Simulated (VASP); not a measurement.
# Li16Te8O23 (a cell with a defect) in VASP: single point with PBEsol

Aim: the single point of Li16Te8O23 (a cell with a defect) with PBEsol.

Everything below comes from runs of VASP 6.6.1. Logs are shortened: lines on timing, memory, paths and dates and some standing lists are left out, and cuts for length are marked.

## 1. The cell of the first run

The cell holds a defect, 47 atoms: a = 10.792 Å, b = 10.792 Å, c = 12.982 Å, α = 92.29°, β = 92.29°, γ = 123.51°.

## 2. Single point, PBEsol

Input file INCAR:

```
ALGO = Normal ; EDIFF = 1E-6
ENCUT = 520 ; GGA = PS
ISIF = 2 ; ISMEAR = -1
LASPH = T ; LCHARG = T
LELF = T ; LREAL = Auto
LVHAR = T ; LWAVE = F
NBANDS = 146 ; NELM = 100
PREC = Accurate ; SIGMA = 0.01
```

Input file KPOINTS:

```
k-points
0
Gamma
  1 1 1
```

Input file POSCAR:

```
Li16Te8O23
1.0
    5.1067502700     -9.5069718900     -0.0055815400
    5.1067502700      9.5069718900     -0.0055815400
   -1.0816704800      0.0000000000     12.9371178000
Li Te O
16 8 23
Direct
    0.1662536887      0.0130840192      0.0774937138
    0.0128759219      0.1663793460      0.0775403701
    0.4794020584      0.3224865604      0.9323566310
    0.3223246975      0.4795631426      0.9323506873
    0.1839720487      0.5247432443      0.0718787185
    0.0233715379      0.6823739539      0.0702135920
    0.4767909679      0.8217291737      0.9291280274
    0.3174661266      0.9773724084      0.9327440227
    0.6821998905      0.0235034040      0.0701507731
    0.5245466013      0.1840567295      0.0718047924
    0.9772350532      0.3176834364      0.9328601203
    0.8215707524      0.4770088414      0.9292079032
    0.6918882944      0.5333291895      0.0666586306
    0.5331886377      0.6920909961      0.0665950159
    0.9731814018      0.8168820917      0.9322755900
    0.8167073191      0.9733275435      0.9322816620
    0.3732464273      0.3733717532      0.1667771655
    0.1342231369      0.1344494971      0.8366871472
    0.3659695840      0.8670984585      0.1675441704
    0.1354777944      0.6331153091      0.8329358003
    0.8668743450      0.3661010620      0.1675828872
    0.6330595058      0.1357471117      0.8329038618
    0.8328736661      0.8330077796      0.1583251347
    0.6347351776      0.6348984732      0.8306518880
    0.3169041418      0.3170603806      0.8648560560
    0.1938525210      0.1940252066      0.1347100974
    0.5021360242      0.3512791544      0.0867390795
    0.1612956477      0.0112594342      0.9183340145
    0.3512338148      0.5023112316      0.0867443505
    0.0110906321      0.1615237264      0.9184021920
    0.3158184040      0.8172295998      0.8603820187
    0.1844186223      0.6845655648      0.1401813601
    0.4868023369      0.8390417995      0.0832236134
    0.1644998587      0.5127862911      0.9172308156
    0.3365401420      0.9901715620      0.0869255494
    0.0122361556      0.6610593560      0.9136154785
    0.8171342193      0.3161023180      0.8604633558
    0.6843924618      0.1845255619      0.1401152173
    0.9900465323      0.3367493549      0.0870288489
    0.6609041090      0.0124260308      0.9135682302
    0.8388740223      0.4869739696      0.0832651674
    0.5125846920      0.1646274886      0.9171332071
    0.8167407562      0.8168993345      0.8539407664
    0.9793886828      0.8263997507      0.0792309679
    0.6660668840      0.5160894770      0.9149615565
    0.8262236366      0.9795079135      0.0792427492
    0.5159068933      0.6662830949      0.9148981456
```

Potentials or basis: VASP PAW PBE potentials, release 64 (Li_sv, Te, O).

Command:

```sh
$ cat potpaw_PBE.64/Li_sv/POTCAR potpaw_PBE.64/Te/POTCAR potpaw_PBE.64/O/POTCAR > POTCAR
$ mpirun -np 1 vasp_gam > vasp.out
```

OUTCAR:

```text
EDIFF = 1E-6
   ENCUT = 520
   GGA = PS
   ISIF = 2
   ISMEAR = -1
   LASPH = T
   LREAL = Auto
   NELM = 100
   PREC = Accurate

 ion  position               nearest neighbor table
   1  0.166  0.013  0.077-  44 1.91  26 1.92  35 1.98  28 2.06
   2  0.013  0.166  0.078-  46 1.91  26 1.92  39 1.99  30 2.06
   3  0.479  0.322  0.932-  25 1.90  42 1.93  45 1.97  27 2.00  10 2.59
   4  0.322  0.480  0.932-  25 1.90  34 1.93  47 1.98  29 2.00   5 2.59
   5  0.184  0.525  0.072-  32 1.91  29 1.95  39 1.98  34 2.00   4 2.59
   6  0.023  0.682  0.070-  44 1.86  32 1.92  41 1.96  36 2.03  15 2.57
   7  0.477  0.822  0.929-  31 1.90  40 1.94  47 1.95  33 1.99  14 2.56
   8  0.317  0.977  0.933-  28 1.92  31 1.92  42 1.98  35 2.00
   9  0.682  0.024  0.070-  46 1.86  38 1.92  33 1.96  40 2.03  16 2.57
  10  0.525  0.184  0.072-  38 1.91  27 1.95  35 1.98  42 2.00   3 2.59
  11  0.977  0.318  0.933-  30 1.92  37 1.92  34 1.98  39 2.00
  12  0.822  0.477  0.929-  37 1.90  36 1.94  45 1.95  41 1.99  13 2.56
  13  0.692  0.533  0.067-  41 1.92  27 1.94  45 1.96  12 2.56  23 2.88
  14  0.533  0.692  0.067-  33 1.92  29 1.94  47 1.96   7 2.56  23 2.88
  15  0.973  0.817  0.932-  44 1.90  43 1.94  36 1.96  28 1.98   6 2.57
  16  0.817  0.973  0.932-  46 1.90  43 1.94  40 1.96  30 1.98   9 2.57
  17  0.373  0.373  0.167-  26 1.84  29 1.88  27 1.88
[... 16 lines left out ...]
  34  0.164  0.513  0.917-  20 1.88   4 1.93  11 1.98   5 2.00
  35  0.337  0.990  0.087-  19 1.87  10 1.98   1 1.98   8 2.00
  36  0.012  0.661  0.914-  20 1.87  12 1.94  15 1.96   6 2.03
  37  0.817  0.316  0.860-  22 1.87  12 1.90  11 1.92
  38  0.684  0.185  0.140-  21 1.86  10 1.91   9 1.92
  39  0.990  0.337  0.087-  21 1.87   5 1.98   2 1.99  11 2.00
  40  0.661  0.012  0.914-  22 1.87   7 1.94  16 1.96   9 2.03
  41  0.839  0.487  0.083-  21 1.87  13 1.92   6 1.96  12 1.99
  42  0.513  0.165  0.917-  22 1.88   3 1.93   8 1.98  10 2.00
  43  0.817  0.817  0.854-  24 1.86  15 1.94  16 1.94
  44  0.979  0.826  0.079-   6 1.86  15 1.90   1 1.91  23 1.95
  45  0.666  0.516  0.915-  24 1.88  12 1.95  13 1.96   3 1.97
  46  0.826  0.980  0.079-   9 1.86  16 1.90   2 1.91  23 1.95
  47  0.516  0.666  0.915-  24 1.88   7 1.95  14 1.96   4 1.98

  LATTYP: Found a base centered monoclinic cell.
 ALAT       =    10.2135066405
 B/A-ratio  =     1.8616469788
 C/A-ratio  =     1.2710872630
 COS(beta)  =    -0.0844082538

  Lattice vectors:

 A1 = (   5.1067502700,  -9.5069718900,  -0.0055815400)
 A2 = (   5.1067502700,   9.5069718900,  -0.0055815400)
 A3 = (  -1.0816704800,   0.0000000000,  12.9371178000)

Analysis of symmetry for initial positions (statically):
=====================================================================
 Subroutine PRICEL returns:
 Original cell was already a primitive cell.

 Routine SETGRP: Setting up the symmetry group for a
 base centered monoclinic supercell.

 Subroutine GETGRP returns: Found  1 space group operations
[... 195 lines left out ...]
   NUPDOWN=      -1.0000    fix difference up-down
   EMIN   =  10.00;   EMAX   =-10.00  energy-range for DOS
   EFERMI =   0.00;   METHOD = LEGACY
   ISMEAR =    -1;   SIGMA  =   0.01  broadening in eV -4-tet -1-fermi 0-gaus
   EFERMI_NEDOS =   21; number of points for ismear=-14 and -15
   IALGO  =     38    algorithm
   IMIX   =      4    mixing-type and parameters
     AMIX     =   0.40;   BMIX     =  1.00
     AMIX_MAG =   1.60;   BMIX_MAG =  1.00
  volume/ion in A,a.u.               =      26.72       180.35
  Fermi-wavevector in a.u.,A,eV,Ry     =   0.934993  1.766881 11.894386  0.874213
  Thomas-Fermi vector in A             =   2.061855
   LORBIT       =      0    0 simple, 1 ext, 2 COOP (PROOUT), +10 PAW based schemes
   GGA     = PS    functional components
   LHFCALC =     F    Hartree Fock is set to
   AEXX    =    0.0000 exact exchange contribution
   IVDW    =     0    specifies the selected vdW correction
   LEPSILON=     F    determine dielectric tensor
   LRPA    =     F    only Hartree local field effects (RPA)
 non-spin polarized calculation
  energy-cutoff  :      520.00
  volume of cell :     1256.07
 maximum number of plane-waves:     16883
   NGX = 41   NGY = 41   NGZ = 49

 number of electron     233.9999993 magnetization

 Free energy of the ion-electron system (eV)
  ---------------------------------------------------
  ext. energy  EPLUGINS =         0.00000000
  ---------------------------------------------------
  free energy    TOTEN  =      -256.24983471 eV

  energy without entropy =     -256.24983471  energy(sigma->0) =     -256.24983471

 E-fermi :  -0.1412     XC(G=0):  -5.4338

 val. band max:       -0.4996726553   @ k =   0.0000   0.0000   0.0000
 cond. band min:       1.7253198677   @ k =   0.0000   0.0000   0.0000
 fundamental gap:      2.2249925230
 Fermi energy:        -0.1412451987

 k-point     1 :       0.0000    0.0000    0.0000
  band No.  band energies     occupation
      1     -44.2181      2.00000
      2     -44.2140      2.00000
      3     -43.4584      2.00000
      4     -43.4581      2.00000
      5     -43.4274      2.00000
      6     -43.4198      2.00000
[... 121 lines left out ...]
    128       3.1313      0.00000
    129       3.1645      0.00000
 [bands above 129 left out]

------------------------ aborting loop because EDIFF is reached ----------------------------------------

  FORCE on cell =-STRESS in cart. coord.  units (eV):
  Direction    XX          YY          ZZ          XY          YZ          ZX
  --------------------------------------------------------------------------------------
  -------------------------------------------------------------------------------------
  Total        1.0820881      1.3014176      1.4339256      0.0039375      0.0043675      0.4910297
  in kB        1.3802524      1.6600172      1.8290371      0.0050224      0.0055710      0.6263306
  external PRESSURE =       1.6231022 kB  Pullay stress =       0.0000000 kB

 VOLUME and BASIS-vectors are now :
 -----------------------------------------------------------------------------
  energy-cutoff  :      520.00
  volume of cell :     1256.07
      direct lattice vectors                 reciprocal lattice vectors
     5.106750270 -9.506971890 -0.005581540     0.097918572 -0.052592982  0.008186957
     5.106750270  9.506971890 -0.005581540     0.097918572  0.052592982  0.008186957
    -1.081670480  0.000000000 12.937117800     0.000084491  0.000000000  0.077304034

 POSITION                                       TOTAL-FORCE (eV/Angst)
 -----------------------------------------------------------------------------------
      0.83201     -1.45618      1.00154         0.246819     -0.048922     -0.088417
      0.83154      1.45935      1.00215         0.247241      0.049912     -0.087797
      3.08654     -1.49179     12.05753        -0.016124     -0.016746     -0.069561
      3.08654      1.49486     12.05745        -0.014517      0.014437     -0.068710
      3.54148      3.23970      0.92595        -0.017170      0.023259     -0.038336
      3.52812      6.26512      0.90442        -0.049757     -0.262665     -0.067611
[... 39 lines left out ...]
      9.13571      1.45727      1.01509        -0.368553     -0.564581      0.538772
      5.04753      1.42962     11.82955         0.034059      0.032170      0.221285
 -----------------------------------------------------------------------------------
    total drift:                                0.003438      0.008115      0.000338

  FREE ENERGIE OF THE ION-ELECTRON SYSTEM (eV)
  ---------------------------------------------------
  free  energy   TOTEN  =      -256.2498347112 eV

  energy  without entropy=     -256.2498347112  energy(sigma->0) =     -256.24983471
```

Run time: 13 min. Hardware: 1 thread of Intel Xeon Platinum 8488C (Sapphire Rapids), shared host; peak memory 1.1 GiB.

What came out:

```yaml
Free_energy: -256.2498 eV
Largest_force: 0.973 eV/Å
Band_gap_on_the_k_mesh: 2.23 eV
```

Forces on the atoms (eV/Å):
```
Li   0.247 -0.049 -0.088
Li   0.247  0.050 -0.088
Li  -0.016 -0.017 -0.070
Li  -0.015  0.014 -0.069
Li  -0.017  0.023 -0.038
Li  -0.050 -0.263 -0.068
Li  -0.009  0.022 -0.054
Li   0.013 -0.019 -0.049
Li  -0.050  0.262 -0.068
Li  -0.016 -0.024 -0.039
Li   0.014  0.021 -0.050
Li  -0.009 -0.020 -0.054
Li  -0.215 -0.263 -0.203
Li  -0.214  0.262 -0.203
Li   0.034 -0.049 -0.316
Li   0.035  0.047 -0.315
Te   0.062 -0.002  0.256
Te   0.006  0.000 -0.346
Te   0.070  0.018  0.296
Te  -0.025 -0.043 -0.295
Te   0.069 -0.019  0.299
Te  -0.026  0.049 -0.299
Te   0.854  0.001 -0.466
Te  -0.139 -0.002 -0.400
O    0.089  0.002  0.077
O   -0.356 -0.001 -0.054
O    0.078  0.023  0.015
O   -0.096 -0.082  0.203
O    0.079 -0.020  0.015
O   -0.097  0.080  0.202
O    0.098  0.001  0.063
O   -0.111  0.044 -0.034
O    0.083 -0.220 -0.048
O   -0.019 -0.087  0.129
O   -0.041  0.122 -0.040
O   -0.034  0.186  0.203
O    0.097 -0.005  0.063
O   -0.111 -0.043 -0.034
O   -0.040 -0.124 -0.040
O   -0.034 -0.186  0.203
O    0.083  0.221 -0.047
O   -0.017  0.087  0.129
O    0.164  0.001  0.199
O   -0.368  0.566  0.541
O    0.035 -0.031  0.220
O   -0.369 -0.565  0.539
O    0.034  0.032  0.221
```

Caveat: the k points lie up to 0.70 Å⁻¹ apart; the cutoff is under 1.25 times the usual one of these potentials, so pressure, stress and relaxed cells hold a basis-set (Pulay) error; the PAW data sets were made with another functional, which shifts forces and pressure a little; spin-orbit coupling is left out, which moves the levels of the heavy elements.
